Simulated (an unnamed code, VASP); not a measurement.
# SnO2 in two plane-wave programs, part 2 of 2

One calculation is typed for both programs; each brings its own data sets. How far apart do they land? The cell is taken from a series of runs on this material, whose earlier steps may have relaxed, scaled, displaced or heated it; both programs get it as it stands.

VASP 6.6.1 and the unnamed code.

So far: The starting structure; VASP: relaxation of cell and atoms, PBEsol.

**3. The unnamed code: relaxation of cell and atoms, PBEsol**

Level of this step: the unnamed code beside VASP: Kohn-Sham DFT, plane waves, PBEsol (unnamed code).

The unnamed code runs on its PAW soft_1 files.

The same cell, functional and mesh now go to the unnamed code.

The input, input.yaml:

```yaml
crystal:
  lattice:
    - [5.2590920324, 0.0, 0.0]
    - [0.0, 3.4970244938, 0.0]
    - [0.0, 0.0, 7.1495738919]
  atoms:
    - { symbol: Sn, position: [0.7641038344, 0.25, 0.4173976292] }
    - { symbol: Sn, position: [0.2358961656, 0.75, 0.5826023708] }
    - { symbol: Sn, position: [0.7358961656, 0.75, 0.9173976292] }
    - { symbol: Sn, position: [0.2641038344, 0.25, 0.0826023708] }
    - { symbol: O, position: [0.4739809246, 0.75, 0.1368051018] }
    - { symbol: O, position: [0.6208879148, 0.75, 0.6107090861] }
    - { symbol: O, position: [0.5260190754, 0.25, 0.8631948982] }
    - { symbol: O, position: [0.3791120852, 0.25, 0.3892909139] }
    - { symbol: O, position: [0.0260190754, 0.25, 0.6368051018] }
    - { symbol: O, position: [0.8791120852, 0.25, 0.1107090861] }
    - { symbol: O, position: [0.1208879148, 0.75, 0.8892909139] }
    - { symbol: O, position: [0.9739809246, 0.75, 0.3631948982] }
kpoints:
  mp_grid: { grid: [6, 8, 4] }
hamiltonian:
  xc: pbesol
  pseudopotentials: { kind: paw, paw: { folder: soft_1 }, xc_functional: pbe }
scf:
  occupations: { method: fixed }
output:
  forces: true
  stress: true
  eigenvalues: true
basis:
  ecutwfc: 600.0
relax:
  adjacent_minimum: "off"
  f_tol: 0.001
  max_steps: 60
  cell: { stress_tol: 0.01 }
```

On the command line:

```bash
dft run input.yaml --threads 4 --pin off --max-ram 16384MiB --backend cpu --events-out ev --progress --plain --runs-dir out
```

Numbers of over 12 decimals in the logs are rounded to 6 here.

The program printed:

```text
Engine: dft, aarch64-unknown-linux-gnu
Pseudopotentials: kind: paw
Pseudopotential: Sn, paw, valence charge 14, recommended cutoff 420 eV (normal), soft_1/Sn.paw
Pseudopotential: O, paw, valence charge 6, recommended cutoff 420 eV (normal), soft_1/O.paw
Functional definition: PBEsol
  exchange = pbesol_x
  correlation = pbesol_c
Crystal: 12 atoms, lattice volume = 131.489 Å³
Basis set: ecut = 600 eV, 4373 PW (Γ), exchange–correlation on 90×60×120 points (8 copies of the dense FFT grid, shifted against one another)
Bands: 64, of which v1, the nominal top of the filled ones, is band 52 counted from 1 (51 counted from 0)
Symmetry: 8 space group operations
Space group: Pnma (ITA 62), of the structure as read, at distance tolerance 5.1e-5 Å
k-points: 60 of 192
Non-local potential: Sn, projectors of the file, l = 0: 2, l = 1: 2, l = 2: 2, l = 3: 1
Non-local potential: O, projectors of the file, l = 0: 2, l = 1: 2, l = 2: 1
PAW form: soft (Blöchl's): semilocal exchange-correlation on the pseudo side does not see the compensation charge
PAW frozen core: Sn, regenerated for the run's functional, and the local potential with it (the file was generated under x = pbe(κ = 0.804, μ = 0.219515), c = pbe(β = 0.066725))
PAW frozen core: O, regenerated for the run's functional, and the local potential with it (the file was generated under x = pbe(κ = 0.804, μ = 0.219515), c = pbe(β = 0.066725))
PAW one-centre angular grid: Sn, 590 points (default); XC on 64 Gauss nodes
PAW one-centre angular grid: O, 110 points (default); XC on 64 Gauss nodes
Initial density: superposition of atomic densities (chi_scale 0.1, normalization cell, long waves kept (reshape's long-wave potential 0.00 eV rms))
Initial wavefunctions: pseudopotential atomic-orbital guess
Functional: x = pbesol(κ = 0.804, μ = 0.123457), c = pbesol(β = 0.046)
SCF iter   1: F=—  HF=-28284.264010 eV  |F-HF|=—  |Δ(HF+E_count)|=         —  Δρ=6.59e-2  dr2=4.13e0  ethr=3.10e-3  ⟨swp⟩=4.3  Hψ=13855  notcnv=0  defer=532
preconditioner: auto → Resta (q_TF=auto, 2.624 Å⁻¹)  ε∞=4.0  [insulator: Δε(μ)=0.823 eV  Ē_g=19.178 eV  n_scr=42 (ndim 8)  ℏωp=33.0 eV  f_vac=0.000  ε∞_Penn≈4.0]
SCF iter   2: F=—  HF=-28283.494852 eV  |F-HF|=—  |Δ(HF+E_count)|=   7.69e-1  Δρ=3.44e-2  dr2=8.82e-1  ethr=3.10e-3  ⟨swp⟩=3.0  Hψ=7737  notcnv=0  defer=500
SCF iter   3: F=—  HF=-28283.350795 eV  |F-HF|=—  |Δ(HF+E_count)|=   1.44e-1  Δρ=1.11e-2  dr2=1.52e-1  ethr=8.48e-4  ⟨swp⟩=3.0  Hψ=6651  notcnv=0  defer=549
SCF iter   4: F=—  HF=-28283.328412 eV  |F-HF|=—  |Δ(HF+E_count)|=   2.24e-2  Δρ=3.94e-3  dr2=1.66e-2  ethr=1.46e-4  ⟨swp⟩=2.0  Hψ=5202  notcnv=0  defer=570
SCF iter   5: F=—  HF=-28283.327960 eV  |F-HF|=—  |Δ(HF+E_count)|=   4.53e-4  Δρ=1.46e-3  dr2=1.87e-3  ethr=1.59e-5  ⟨swp⟩=2.0  Hψ=5114  notcnv=0  defer=585
SCF iter   6: F=—  HF=-28283.328464 eV  |F-HF|=—  |Δ(HF+E_count)|=   5.05e-4  Δρ=4.61e-4  dr2=1.81e-4  ethr=1.80e-6  ⟨swp⟩=2.0  Hψ=4924  notcnv=0  defer=592
SCF iter   7: F=—  HF=-28283.328590 eV  |F-HF|=—  |Δ(HF+E_count)|=   1.25e-4  Δρ=6.57e-5  dr2=4.31e-6  ethr=1.74e-7  ⟨swp⟩=2.1  Hψ=4962  notcnv=0  defer=483
SCF iter   8: F=—  HF=-28283.328614 eV  |F-HF|=—  |Δ(HF+E_count)|=   2.42e-5  Δρ=1.03e-5  dr2=1.05e-7  ethr=4.14e-9  ⟨swp⟩=2.6  Hψ=6509  notcnv=0  defer=480
SCF iter   9: F=-28283.328614 eV  HF=-28283.328614 eV  |F-HF|=1.63e-9  |Δ(HF+E_count)|=   7.16e-8  Δρ=1.58e-6  dr2=3.23e-9  ethr=9.62e-11  ⟨swp⟩=11.4  Hψ=18721  notcnv=0
SCF 1 converged in 9 iterations: F = -28283.328614 eV  dr2 = 3.23e-9
  greatest PAW one-centre occupation: 0.995 electrons in one spin orbital (limit 2), on the Sn atom at site 1 (counted from 0), in its partial waves of l = 2
relax step   1: F+E_penalty+E_count = -28283.32861395 eV  Δ(F+E_penalty+E_count) = +0.000e0 eV  max|allowed force component| = 4.537e-3 eV/Å  Δτ_max = 0.0000 Å  P = +0.010 GPa  Ω = 131.489 Å³  (9 SCF iters, dr2 threshold 1.00e-7 eV, accepted)
[...]
relax step   3: F+E_penalty+E_count = -28283.32861657 eV  Δ(F+E_penalty+E_count) = -6.477e-7 eV  max|allowed force component| = 6.876e-4 eV/Å  Δτ_max = 0.0001 Å  P = -0.001 GPa  Ω = 131.497 Å³  energy of the carried Pulay correction = -9.737e-7 eV  (5 SCF iters, dr2 threshold 3.32e-10 eV, accepted)
[...]
relax step   4: F+E_penalty+E_count = -28283.32861795 eV  Δ(F+E_penalty+E_count) = -1.373e-6 eV  max|allowed force component| = 6.886e-4 eV/Å  Δτ_max = 0.0000 Å  P = -0.001 GPa  Ω = 131.497 Å³  stress off target by 5.82e-3 GPa  SCF on the basis re-selected at this cell (its energy is not comparable with the rows above)  (8 SCF iters)
basis re-selected at this cell: Δ(F+E_penalty+E_count) = -1.373e-6 eV, ΔP = -0.000 GPa vs the last step (what re-selecting the basis moved, of the pressure what is left beyond the Pulay correction that the steps carried, after the strain that the cell walked since its last selection, with what the two solves' SCF thresholds leave and, on support functions, any second-order correction that the steps lacked; it is no m [...]
SCF converged after 8 iterations
Free energy (F): -28283.328618 eV
Harris-Foulkes:  -28283.328618 eV  (|F-HF|=3.64e-12)
Internal energy: -28283.328618 eV  (E = F + TS)
E sigma→0 (E₀):  -28283.328618 eV
Fermi energy:    11.133187 eV
--- Per-component energies (eV) ---
  E_band       = -68.286158
  E_kinetic    = 2029.481768
  E_local      = -5304.875536  (includes V_loc(G=0)·N_el)
  E_nonlocal   = 1010.136662
  E_hartree    = 2452.123581
  E_xc         = -1062.883045
  E_vxc        = -1047.178142  (∫ρ·V_xc dr)
  E_paw        = -18453.668723  (= ΣΔE_a)
  E_vpaw       = -1660.099725  (= ΣTr[D̂ρ^β])
  E_aug_tail   = 0.001684  (compensation charges beyond the density's cutoff)
  E_ewald      = -8955.066670
  E_core_change = 1.421661  (= ΣΔE_core)
  E_smearing   = -0.000000  (= −TS)
  E_closure    = -0.000000  (closes the sum)
  Σ components = -28283.328618   (vs F -28283.328618, Δ=0.00e0)
--- Forces (eV/Å), atoms counted from 1 ---
  atom   1  Sn     0.00003119     0.00000000    -0.00066373
  atom   2  Sn    -0.00003119    -0.00000000     0.00066373
  atom   3  Sn    -0.00003119    -0.00000000    -0.00066373
  atom   4  Sn     0.00003119     0.00000000     0.00066373
  atom   5  O     -0.00068859    -0.00000000     0.00024853
  atom   6  O      0.00011019    -0.00000000     0.00009623
  atom   7  O      0.00068859     0.00000000    -0.00024853
  atom   8  O     -0.00011019     0.00000000    -0.00009623
  atom   9  O      0.00068859     0.00000000     0.00024853
  atom  10  O     -0.00011019     0.00000000     0.00009623
  atom  11  O      0.00011019    -0.00000000    -0.00009623
  atom  12  O     -0.00068859    -0.00000000    -0.00024853
  max |Σ_I F_I| component: 3.82e-17 eV/Å
--- Stress (GPa, compression-positive) ---
        0.002602       0.000000      -0.000000
        0.000000      -0.005815      -0.000000
       -0.000000      -0.000000       0.000448
  P = ⅓ Tr σ = -0.0009 GPa (-0.009 kbar)
--- Band table (eV; the first three rows and the last of 60) ---
  k-point 0: bands = [... 48 lower, 10.2618, 10.3962, 10.5886, 11.0298, 11.6744, 14.8706, 15.0408, 15.3734, ... 8 higher]
  k-point 1: bands = [... 48 lower, 10.1742, 10.3441, 10.5189, 10.7120, 12.4892, 14.6601, 15.1054, 15.2052, ... 8 higher]
  k-point 2: bands = [... 48 lower, 10.2238, 10.2238, 10.4815, 10.4815, 13.7215, 13.7215, 15.1639, 15.1639, ... 8 higher]
  k-point 59: bands = [... 48 lower, 10.6187, 10.6187, 10.6187, 10.6187, 15.2424, 15.2424, 15.2424, 15.2424, ... 8 higher]
--- Relaxed structure (3 steps of the walk, 3 accepted, 1 SCFs on fresh bases) ---
  F+E_penalty+E_count = -28283.32861795 eV   max|allowed force component| = 6.886e-4 eV/Å   (the final SCF, on the basis selected at the relaxed cell)
  cell:  # Å, volume = 131.4972 Å³
    - [5.258946, 0, 0]
    - [0, 3.496941, 0]
    - [0, 0, 7.150383]
  atoms:
    - { symbol: Sn, position: [0.764132, 0.250000, 0.417373] }
    - { symbol: Sn, position: [0.235868, 0.75, 0.582627] }
    - { symbol: Sn, position: [0.735868, 0.75, 0.917373] }
    - { symbol: Sn, position: [0.264132, 0.250000, 0.082627] }
    - { symbol: O, position: [0.474004, 0.75, 0.136802] }
    - { symbol: O, position: [0.620908, 0.75, 0.610688] }
    - { symbol: O, position: [0.525996, 0.250000, 0.863198] }
    - { symbol: O, position: [0.379092, 0.250000, 0.389312] }
    - { symbol: O, position: [0.025996, 0.250000, 0.636802] }
    - { symbol: O, position: [0.879092, 0.250000, 0.110688] }
    - { symbol: O, position: [0.120908, 0.75, 0.889312] }
    - { symbol: O, position: [0.974004, 0.75, 0.363198] }
```

Run time: 65 s. Hardware: 4 threads of Arm Neoverse V1, shared host; peak memory 1 GiB.

In the SCF lines HF is the Harris–Foulkes energy and dr2 the Hartree energy of the density residual, in eV; the loop may stop once dr2 is under the threshold and the program's other checks hold. Hψ counts applications of the Hamiltonian.

**4. Differences**

Known differences besides the potentials themselves: fixed occupations in the unnamed code, narrow Gaussian smearing in VASP; the unnamed code makes its cores anew for this functional, VASP keeps those of its PBE data sets; the unnamed code adds a Pulay correction to the stress that steers its cell, VASP none. Total energies have different zeros and are not compared.

Compared:

```tsv
quantity	unnamed code	VASP	difference
volume (Å³)	131.50	131.44	+0.04 %
edge a after relaxation, in the typed setting (Å)	5.259	5.272	-0.24 %
edge b after relaxation, in the typed setting (Å)	3.497	3.496	+0.03 %
edge c after relaxation, in the typed setting (Å)	7.150	7.132	+0.26 %
```

**5. Summary of results**

```
difference in edge c after relaxation, in the typed setting (relaxation of cell and atoms, PBEsol) : 0.26 %
```

**Reading.** The difference in edge c after relaxation, in the typed setting is 0.26 % (relaxation of cell and atoms, PBEsol), within the 1.2 % picked in this series as the mark of a large difference, as far as the stopping tolerances let one tell. 1 further pair of this series is not shown here. Such differences can come from data sets, numerical settings and the points named under the comparisons, not from the functional's error against experiment.

[Lines on the potential files, build, host, timing and source positions are cut from VASP's logs without a mark.]

[Logs are printed without paths, hosts, clocks, repeated set-up lines and the standing remarks that a program may print on its own settings, such as how far it seeks lower states.]

[Hosts, paths, dates, database ids (printed as entryN), source tags and the programs' standing remarks are cut or masked in the printed files.]

[VASP runs that did not converge can be left out without a line of their own.]
